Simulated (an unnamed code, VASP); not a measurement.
# Cross-check of SiO2 (Stishovite) between VASP and the unnamed code, part 2 of 2

One calculation is typed for both programs; each brings its own data sets. How far apart do they land? The cell is taken from a series of runs on this material, whose earlier steps may have relaxed, scaled, displaced or heated it; both programs get it as it stands.

VASP 6.6.1 and the unnamed code.

So far: The structure; VASP: relaxation of cell and atoms, PBE; the unnamed code: relaxation of cell and atoms, PBE; Side by side.

## 5. VASP: zone-centre phonons, PBE

Level of this step: PBE; plane waves and PAW (Si, O) (VASP).

Second derivatives magnify differences that forces hide, and they need a tight electronic threshold.

Input file INCAR:

```
SYSTEM = SiO2
PREC = Accurate
ENCUT = 600
EDIFF = 1E-08
NELM = 120
ISMEAR = 0
SIGMA = 0.01
LREAL = .FALSE.
ALGO = Normal
GGA = PE
NBANDS = 22
LORBIT = 11
LWAVE = .FALSE.
LCHARG = .FALSE.
ISIF = 2
IBRION = 8
LASPH = .TRUE.
GGA_COMPAT = .FALSE.
EFERMI = MIDGAP
KPAR = 2
```

Input file POSCAR:

```
SiO2
1.0
    4.2357969524      0.0000000000      0.0000000000
    0.0000000000      4.2357969524      0.0000000000
    0.0000000000      0.0000000000      2.6899471969
Si O
2 4
Direct
    0.0000000000      0.0000000000      0.0000000000
    0.5000000000      0.5000000000      0.5000000000
    0.3069812368      0.3069812368      0.0000000000
    0.1930187632      0.8069812368      0.5000000000
    0.6930187632      0.6930187632      0.0000000000
    0.8069812368      0.1930187632      0.5000000000
```

Input file KPOINTS:

```
Automatic mesh
0
Gamma
6 6 8
0 0 0
```

The projector-augmented-wave data sets are Si and O (PBE family, release 64).

Started as:

```
> mpirun -np 2 vasp_std
```

Numbers of over 12 decimals in the logs are rounded to 6 here.

What it wrote:

```text
[... set-up lines as in an earlier step ...]
 entering main loop
       N       E                     dE             d eps       ncg     rms          rms(c)
DAV:   1     0.167717573806E+03    0.16772E+03   -0.19425E+04  2216   0.157E+03
DAV:   2    -0.429197907985E+02   -0.21064E+03   -0.20171E+03  2908   0.319E+02
DAV:   3    -0.508408936005E+02   -0.79211E+01   -0.78911E+01  2782   0.621E+01
DAV:   4    -0.508990838852E+02   -0.58190E-01   -0.58166E-01  2710   0.614E+00
[...]
DAV:  13    -0.463309281438E+02    0.14295E-06   -0.17676E-06  2686   0.982E-03    0.348E-03
DAV:  14    -0.463309281686E+02   -0.24793E-07   -0.49033E-08  2734   0.172E-03    0.934E-04
DAV:  15    -0.463309281738E+02   -0.51932E-08   -0.68753E-09  1754   0.681E-04
   1 F= -.46330928E+02 E0= -.46330928E+02  d E =0.000000E+00
 Linear response reoptimize wavefunctions to high precision
DAV:   1    -0.463309281770E+02   -0.32414E-08   -0.86545E-10  1748   0.236E-04
DAV:   2    -0.463309281771E+02   -0.69576E-10   -0.81775E-11  1562   0.696E-05
 Linear response DOF=           4
 Linear response progress:
[...]
RMM:  10    -0.378937548603E+00    0.32118E-07   -0.10481E-07  7985   0.228E-04    0.143E-05
RMM:  11    -0.378937600227E+00   -0.51624E-07   -0.64189E-08  8128   0.126E-04    0.548E-06
RMM:  12    -0.378937598629E+00    0.15982E-08   -0.40754E-08  8202   0.116E-04    0.178E-06
 first order change of Fermi-energy   0.18087E+00
 force on displaced ion       3 direction 1 : -20.708  -9.382   0.000
 Linear response progress:
  Degree of freedom:   4/  4
       N       E                     dE             d eps       ncg     rms          rms(c)
RMM:   1    -0.359257130272E+00   -0.35926E+00    0.38327E-01  7238   0.387E+00
RMM:   2    -0.353577076751E+00    0.56801E-02   -0.79626E-03  6495   0.549E-01    0.225E-01
RMM:   3    -0.355130522294E+00   -0.15534E-02   -0.84193E-04  5813   0.186E-01    0.121E-01
RMM:   4    -0.357639011785E+00   -0.25085E-02   -0.83413E-04  5902   0.183E-01    0.249E-02
[...]
RMM:   9    -0.357615733498E+00   -0.71301E-06    0.14914E-08  7139   0.181E-04    0.822E-06
RMM:  10    -0.357615759520E+00   -0.26023E-07    0.44329E-10  7149   0.113E-04    0.488E-06
RMM:  11    -0.357615760108E+00   -0.58824E-09    0.15250E-09  6872   0.106E-04    0.728E-07
 first order change of Fermi-energy   0.34568E-03
 force on displaced ion       3 direction 3 :   0.003   0.003 -18.764
 Linear response finished
```

Parts of OUTCAR (step 5):

```text
[... 1 part as in an earlier step ...]
```

## 6. The unnamed code: zone-centre phonons, PBE

The same cell, functional and mesh now go to the unnamed code, which takes its cutoff from its data sets.

The cell is taken from a series of runs on this material, whose earlier steps may have relaxed, scaled, displaced or heated it; both programs get it as it stands.

Input file input.yaml:

```yaml
crystal:
  lattice:
    - [4.2357969524, 0.0, 0.0]
    - [0.0, 4.2357969524, 0.0]
    - [0.0, 0.0, 2.6899471969]
  atoms:
    - { symbol: Si, position: [0.0, 0.0, 0.0] }
    - { symbol: Si, position: [0.5, 0.5, 0.5] }
    - { symbol: O, position: [0.3069812368, 0.3069812368, 0.0] }
    - { symbol: O, position: [0.1930187632, 0.8069812368, 0.5] }
    - { symbol: O, position: [0.6930187632, 0.6930187632, 0.0] }
    - { symbol: O, position: [0.8069812368, 0.1930187632, 0.5] }
kpoints:
  mp_grid: { grid: [6, 6, 8] }
hamiltonian:
  xc: pbe
  pseudopotentials: { kind: paw, paw: { folder: soft_1 } }
scf:
  occupations: { method: fixed }
output:
  eigenvalues: true
phonons:
  method: dfpt
```

Started as:

```
> dft run input.yaml --threads 4 --pin off --max-ram 15360MiB --backend cpu --events-out ev --progress --plain --runs-dir out
```

What it wrote:

```text
zone centre: on kpoints.mp_grid the ground state, and the responses unless they are solved on pairs of k-points, stand on 100 of the mesh's 288 k-points, reduced under 2 symmetry operations, with k and −k counted as one. Each operation leaves every solved displacement unchanged or reverses it
[...]
Crystal: 6 atoms, lattice volume = 48.263 Å³
[...]
ASR residual: 2.369e-4 → 0.000e0 eV/Å²; symmetrization residual: 1.020e-6 eV/Å²
  ASR residual per site (eV/Å²): 2.37e-4 2.37e-4 8.74e-5 8.74e-5 8.74e-5 8.74e-5
  Γ frequencies (cm⁻¹): 0.00 0.00 0.00 221.65 369.44 426.18 426.18 532.58 532.58 558.17 558.17 571.56 628.56 718.92 722.81 797.35 797.35 905.12
  non-analytic LO–TO correction: not included (Born effective charges unavailable; polar crystals: no LO–TO splitting at Γ)
[key lines of the parts left out:]
SCF converged after 8 iterations
Free energy (F): -3547.044132 eV
Fermi energy:    9.958669 eV
```

Elapsed: 19 s, on 4 threads of Arm Neoverse V1, shared host; peak memory 0.63 GiB.

## 7. Differences

What differs besides the data sets and the points named for the pairs above, as far as they apply: fixed occupations in the unnamed code, narrow Gaussian smearing in VASP. Total energies have different zeros and are not compared.

Both answers:

```
                    quantity  unnamed  VASP  difference
       optical mode 1 (cm⁻¹)   221.7  224.1     -1.09 %
       optical mode 2 (cm⁻¹)   369.4  371.7     -0.61 %
  optical mode 3 to 4 (cm⁻¹)   426.2  429.8     -0.85 %
  optical mode 5 to 6 (cm⁻¹)   532.6  534.3     -0.33 %
  optical mode 7 to 8 (cm⁻¹)   558.2  561.6     -0.62 %
       optical mode 9 (cm⁻¹)   571.6  575.5     -0.69 %
      optical mode 10 (cm⁻¹)   628.6  633.2     -0.73 %
      optical mode 11 (cm⁻¹)   718.9  720.6     -0.23 %
      optical mode 12 (cm⁻¹)   722.8  727.1     -0.60 %
optical mode 13 to 14 (cm⁻¹)   797.4  798.5     -0.14 %
      optical mode 15 (cm⁻¹)   905.1  907.2     -0.23 %
```

Modes are paired by rising frequency, not by their patterns, so a pair may set unlike modes beside each other; they are those without the splitting of longitudinal modes.

## 8. Results

```yaml
difference_in_volume_relaxation_of_cell_and_atoms_pbe: 0.13 %
r_m_s_difference_of_the_optical_zone_centre_modes_each_program_s_sorted_by_frequency_zone_centre_phonons_pbe: 3.0 cm⁻¹
difference_in_optical_mode_1_zone_centre_phonons_pbe: -1.1 %
```

**Reading.** The difference in volume is 0.13 % (relaxation of cell and atoms, PBE), within the 1.2 % picked in this series as the mark of a large difference, as far as the stopping tolerances let one tell. Among the rows given in per cent, the largest difference of the zone-centre phonons, PBE pair is in optical mode 1, -1.1 %. 1 further pair of this series is not shown here. How closely two codes agree says nothing of how well the functional describes the real material.

[Lines on the potential files, build, host, timing and source positions are cut from VASP's logs without a mark.]

[Logs are printed without paths, hosts, clocks, repeated set-up lines and the standing remarks that a program may print on its own settings, such as how far it seeks lower states.]

[Hosts, paths, dates, database ids (printed as entryN), source tags and the programs' standing remarks are cut or masked in the printed files.]

[VASP runs that did not converge can be left out without a line of their own.]
